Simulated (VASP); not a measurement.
# LaSb (Fm-3m) in VASP: single point with PBEsol

Aim: the single point of LaSb with PBEsol.

Everything below comes from runs of VASP 6.6.1. Logs are shortened: lines on timing, memory, paths and dates and some standing lists are left out, and cuts for length are marked.

## 1. Starting point

Symmetry: Fm-3m, No. 225, cubic system. Conventional cell: a = 6.453 Å, b = 6.453 Å, c = 6.453 Å, α = 90.00°, β = 90.00°, γ = 90.00°. Around La (site symmetry m-3m) lie 6 Sb at 3.23 Å. Sb (site symmetry m-3m) has 6 La at 3.23 Å as nearest neighbours.

## 2. Single point, PBEsol

Contents of INCAR:

```
SYSTEM = LaSb
  PREC = Accurate
  ENCUT = 520
  EDIFF = 1E-6
  ISMEAR = 0
  SIGMA = 0.1
  LREAL = .FALSE.
  LASPH = .TRUE.
  NELM = 80
  ALGO = Normal
  ISIF = 2
  LWAVE = .FALSE.
  LCHARG = .TRUE.
  GGA = PS
  LELF = .TRUE.
  LVHAR = .TRUE.
  NBANDS = 15
```

Contents of KPOINTS:

```
regular mesh
0
G
  12 12 12
  0 0 0
```

Contents of POSCAR:

```
LaSb
1.0
    0.0000000000      3.2265834029      3.2265834029
    3.2265834029      0.0000000000      3.2265834029
    3.2265834029      3.2265834029      0.0000000000
La Sb
1 1
Direct
    0.0000000000      0.0000000000      0.0000000000
    0.5000000000      0.5000000000      0.5000000000
```

Potentials or basis: VASP PAW PBE potentials, release 64 (La, Sb).

Command:

```
$ cat potpaw_PBE.64/La/POTCAR potpaw_PBE.64/Sb/POTCAR > POTCAR
$ mpirun -np 1 vasp_std > vasp.out
```

OUTCAR:

```text
SYSTEM = LaSb
   PREC = Accurate
   ENCUT = 520
   EDIFF = 1E-6
   ISMEAR = 0
   LREAL = .FALSE.
   LASPH = .TRUE.
   NELM = 80
   ISIF = 2
   GGA = PS

 ion  position               nearest neighbor table
   1  0.000  0.000  0.000-   2 3.23   2 3.23   2 3.23   2 3.23   2 3.23   2 3.23
   2  0.500  0.500  0.500-   1 3.23   1 3.23   1 3.23   1 3.23   1 3.23   1 3.23

  LATTYP: Found a face centered cubic cell.
 ALAT       =     6.4531668058

  Lattice vectors:

 A1 = (   0.0000000000,   3.2265834029,   3.2265834029)
 A2 = (   3.2265834029,   0.0000000000,   3.2265834029)
 A3 = (   3.2265834029,   3.2265834029,   0.0000000000)

Analysis of symmetry for initial positions (statically):
=====================================================================
 Subroutine PRICEL returns:
 Original cell was already a primitive cell.

 Routine SETGRP: Setting up the symmetry group for a
 face centered cubic supercell.

 Subroutine GETGRP returns: Found 48 space group operations
 (whereof 48 operations were pure point group operations)
 out of a pool of 48 trial point group operations.

The static configuration has the point symmetry O_h .

Analysis of symmetry for dynamics (positions and initial velocities):
=====================================================================
 Subroutine PRICEL returns:
 Original cell was already a primitive cell.

 Routine SETGRP: Setting up the symmetry group for a
 face centered cubic supercell.

 Subroutine GETGRP returns: Found 48 space group operations
 (whereof 48 operations were pure point group operations)
 out of a pool of 48 trial point group operations.

The dynamic configuration has the point symmetry O_h .

 Subroutine INISYM returns: Found 48 space group operations
 (whereof 48 operations are pure point group operations),
 and found     1 'primitive' translations

----------------------------------------------------------------------------------------

                                     Primitive cell

  volume of cell :      67.1829

  direct lattice vectors                    reciprocal lattice vectors
     0.000000000  3.226583403  3.226583403    -0.154962676  0.154962676  0.154962676
     3.226583403  0.000000000  3.226583403     0.154962676 -0.154962676  0.154962676
     3.226583403  3.226583403  0.000000000     0.154962676  0.154962676 -0.154962676

  length of vectors
     4.563078009  4.563078009  4.563078009     0.268403229  0.268403229  0.268403229

  position of ions in fractional coordinates (direct lattice)
     0.000000000  0.000000000  0.000000000
     0.500000000  0.500000000  0.500000000
[... 84 lines left out ...]
   ISYM   =      2    0-nonsym 1-usesym 2-fastsym
   POTIM  = 0.5000    time-step for ionic-motion
   TEBEG  =    0.0;   TEEND  =   0.0 temperature during run
   PSTRESS=    0.0 pullay stress
   NELECT =      16.0000    total number of electrons
   NUPDOWN=      -1.0000    fix difference up-down
   EMIN   =  10.00;   EMAX   =-10.00  energy-range for DOS
   EFERMI =   0.00;   METHOD = LEGACY
   ISMEAR =     0;   SIGMA  =   0.10  broadening in eV -4-tet -1-fermi 0-gaus
   EFERMI_NEDOS =   21; number of points for ismear=-14 and -15
   IALGO  =     38    algorithm
   IMIX   =      4    mixing-type and parameters
     AMIX     =   0.40;   BMIX     =  1.00
     AMIX_MAG =   1.60;   BMIX_MAG =  1.00
  volume/ion in A,a.u.               =      33.59       226.69
  Fermi-wavevector in a.u.,A,eV,Ry     =   1.014757  1.917612 14.010343  1.029731
  Thomas-Fermi vector in A             =   2.148003
   LORBIT       =      0    0 simple, 1 ext, 2 COOP (PROOUT), +10 PAW based schemes
   GGA     = PS    functional components
   LHFCALC =     F    Hartree Fock is set to
   AEXX    =    0.0000 exact exchange contribution
   IVDW    =     0    specifies the selected vdW correction
   LEPSILON=     F    determine dielectric tensor
   LRPA    =     F    only Hartree local field effects (RPA)
 non-spin polarized calculation
 Gauss-broadening in eV      SIGMA  =   0.10
  energy-cutoff  :      520.00
  volume of cell :       67.18
 maximum number of plane-waves:      1828
 NGX is ok and might be reduce to    36
   NGX = 17   NGY = 17   NGZ = 17

 number of electron      15.9999999 magnetization

 Free energy of the ion-electron system (eV)
  ---------------------------------------------------
  ext. energy  EPLUGINS =         0.00000000
  ---------------------------------------------------
  free energy    TOTEN  =       -12.41246758 eV

  energy without entropy =      -12.41129233  energy(sigma->0) =      -12.41187995

 E-fermi :   6.7505     XC(G=0):  -9.6045

 val. band max:        6.7050636554   @ k =   0.0833   0.0000   0.0000
 cond. band min:       6.7928213812   @ k =   0.0833   0.0833   0.0000
 fundamental gap:      0.0877577258
 Fermi energy:         6.7504585053

 k-point     1 :       0.0000    0.0000    0.0000
  band No.  band energies     occupation
      1     -25.7032      2.00000
      2      -9.3262      2.00000
      3      -9.3262      2.00000
      4      -9.3262      2.00000
      5      -2.2631      2.00000
      6       6.9734      0.00162
      7       6.9734      0.00162
      8       6.9734      0.00162
      9       7.9738      0.00000
     10       7.9738      0.00000
     11       7.9738      0.00000
     12       8.7211      0.00000
     13       8.7211      0.00000
     14       8.8016      0.00000
[... 401 lines left out ...]
      2      -9.6550      2.00000
      3      -9.4032      2.00000
      4      -9.3532      2.00000
      5      -1.0443      2.00000
      6       3.7999      2.00000
      7       5.1878      2.00000
      8       5.1941      2.00000
      9       8.6155      0.00000
     10       8.8293      0.00000
     11       8.8908      0.00000
     12       9.0934      0.00000
     13       9.1266      0.00000
     14       9.1890      0.00000
     15       9.2179      0.00000

 [... further k-points ...]
[... 5 lines left out ...]
  --------------------------------------------------------------------------------------
  -------------------------------------------------------------------------------------
  Total       -0.0167234     -0.0167234     -0.0167234      0.0000000      0.0000000     -0.0000000
  in kB       -0.3988200     -0.3988200     -0.3988200      0.0000000      0.0000000     -0.0000000
  external PRESSURE =      -0.3988200 kB  Pullay stress =       0.0000000 kB

 VOLUME and BASIS-vectors are now :
 -----------------------------------------------------------------------------
  energy-cutoff  :      520.00
  volume of cell :       67.18
      direct lattice vectors                 reciprocal lattice vectors
     0.000000000  3.226583403  3.226583403    -0.154962676  0.154962676  0.154962676
     3.226583403  0.000000000  3.226583403     0.154962676 -0.154962676  0.154962676
     3.226583403  3.226583403  0.000000000     0.154962676  0.154962676 -0.154962676

 POSITION                                       TOTAL-FORCE (eV/Angst)
 -----------------------------------------------------------------------------------
      0.00000      0.00000      0.00000         0.000000      0.000000      0.000000
      3.22658      3.22658      3.22658         0.000000     -0.000000     -0.000000
 -----------------------------------------------------------------------------------
    total drift:                                0.000000      0.000000      0.000000

  FREE ENERGIE OF THE ION-ELECTRON SYSTEM (eV)
  ---------------------------------------------------
  free  energy   TOTEN  =       -12.4124675788 eV

  energy  without entropy=      -12.4112923300  energy(sigma->0) =      -12.41187995
```

OSZICAR:

```text
N       E                     dE             d eps       ncg     rms          rms(c)
DAV:   1     0.129918627353E+03    0.12992E+03   -0.54427E+03  2168   0.124E+03
DAV:   2     0.906338424782E+00   -0.12901E+03   -0.11842E+03  2801   0.189E+02
DAV:   3    -0.117638425674E+02   -0.12670E+02   -0.12416E+02  2976   0.995E+01
DAV:   4    -0.124809538595E+02   -0.71711E+00   -0.71410E+00  4027   0.176E+01
DAV:   5    -0.124980778338E+02   -0.17124E-01   -0.17117E-01  2679   0.276E+00    0.339E+00
DAV:   6    -0.124240864678E+02    0.73991E-01   -0.13633E-01  3281   0.173E+00    0.215E+00
DAV:   7    -0.124100952613E+02    0.13991E-01   -0.74967E-02  3611   0.163E+00    0.661E-01
DAV:   8    -0.124117874132E+02   -0.16922E-02   -0.17530E-02  3611   0.103E+00    0.147E-01
DAV:   9    -0.124119445514E+02   -0.15714E-03   -0.21046E-03  4106   0.361E-01    0.103E-01
DAV:  10    -0.124123513583E+02   -0.40681E-03   -0.14678E-03  3149   0.301E-01    0.346E-02
DAV:  11    -0.124123894131E+02   -0.38055E-04   -0.30939E-04  4178   0.151E-01    0.384E-02
DAV:  12    -0.124124475678E+02   -0.58155E-04   -0.15664E-04  2477   0.784E-02    0.201E-02
DAV:  13    -0.124124658779E+02   -0.18310E-04   -0.92244E-05  3896   0.562E-02    0.118E-02
DAV:  14    -0.124124674326E+02   -0.15546E-05   -0.11935E-05  3738   0.240E-02    0.418E-03
DAV:  15    -0.124124675788E+02   -0.14625E-06   -0.33221E-06  2429   0.102E-02
   1 F= -.12412468E+02 E0= -.12411880E+02  d E =-.117525E-02
```

Wall time 83 s (1 thread of Intel Xeon Platinum 8488C (Sapphire Rapids), shared host); peak memory 0.27 GiB.

Results:

```yaml
Free_energy: -12.4125 eV
Pressure: 0.0 GPa
Band_gap_on_the_k_mesh: none (metal or under the smearing width)
```

Caveat: the PAW data sets were made with another functional, which shifts forces and pressure a little. Spin-orbit coupling is left out, which matters for the levels of La, Sb.
